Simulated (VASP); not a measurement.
# NbP: energy above the fitted minimum against volume, fitted and tested on a withheld row

System: NbP, 2 Nb and 2 P in the cell, space group I4_1md. From the study “NbP with r2SCAN: from relaxation to properties”.

Method: Birch-Murnaghan fit, r2SCAN; plane waves and PAW (VASP 6.6.1). Spin-orbit coupling is left out; it would split some degenerate bands. No search among competing phases was made, and a listed structure need not be the one stable at ambient conditions. All values are for a static lattice at zero temperature.

The table, with one value held back:

```csv
volume (Å³/atom),energy above the fitted minimum (eV/atom)
14.966,0.04118
15.284,0.01806
15.603,?
15.921,0.00002
16.24,0.00326
16.558,0.01363
16.877,0.03041
```

**Question.** Choose a law, fit it, and give the withheld energy above the fitted minimum (volume = 15.603 Å³/atom).

**Law.** Energy against volume follows the Birch–Murnaghan form, which is a polynomial in the Eulerian strain: third order, a cubic in t = (V/15.921)^(−2/3) − 1. In symbols, E = c0 + c1 t + c2 t² + c3 t³, with energy above the fitted minimum in eV/atom.

**Fit.** Least squares on 6 rows gives c0 = 1.0859e-5, c1 = 0.0417005, c2 = 22.1145 and c3 = 2.88387.

```csv
volume (Å³/atom),t,computed,fit,computed − fit
14.966,0.042101,0.04118,0.041179,0.000001
15.284,0.027596,0.01806,0.018063,-0.000003
15.921,0,0.00002,0.000011,0.000009
16.24,-0.013138,0.00326,0.003274,-0.000014
16.558,-0.025815,0.01363,0.013622,0.000008
16.877,-0.038129,0.03041,0.030412,-0.000002
```

The slope vanishes at t = -9.43e-4, so the minimum lies at V = 15.921 × (1 + t)^(−3/2) = 15.94 Å³/atom. There B = V d²E/dV² = (4/9)(1 + t)² (d²E/dt²) / V = 197 GPa.

**Prediction.** At volume = 15.603 Å³/atom, t = 0.013541, so the law predicts 0.004638 eV/atom. The computed value is 0.00466 eV/atom, 0.000022 above the prediction. The row lies between fitted rows, so this is an interpolation. The miss is 2.9 times the rms residual of the fit, 0.000008.

Measured cost of this study's runs, whether or not they are used above (VASP, r2SCAN, NbP, 4 atoms, cutoff 400 eV), all on 4 MPI ranks of AMD EPYC 7R43 (Zen 3), shared host:

| run | k-mesh | runs | wall time |
| --- | --- | --- | --- |
| cell relaxation | 11×11×11 | 2 | 5.5 to 17 min each |
| SCF | 11×11×11 | 8 | 6.2 to 11 min each |
| SCF and bands | 11×11×11 | 1 | 18 min |
| SCF and DOS | 16×16×16 | 1 | 30 min |

[Lines on the potential files, build, host, timing and source positions are cut from VASP's logs without a mark.]

[Logs are printed without paths, hosts, clocks, repeated set-up lines and the standing remarks that a program may print on its own settings, such as how far it seeks lower states.]

[Hosts, paths, dates, database ids (printed as entryN), source tags and the programs' standing remarks are cut or masked in the printed files.]

[A measured line is paired with the nearest computed mode of its activity, which favours agreement.]

[In band tables of VASP the shares of atoms and orbitals are scaled to a sum of 1 inside the atoms' spheres.]
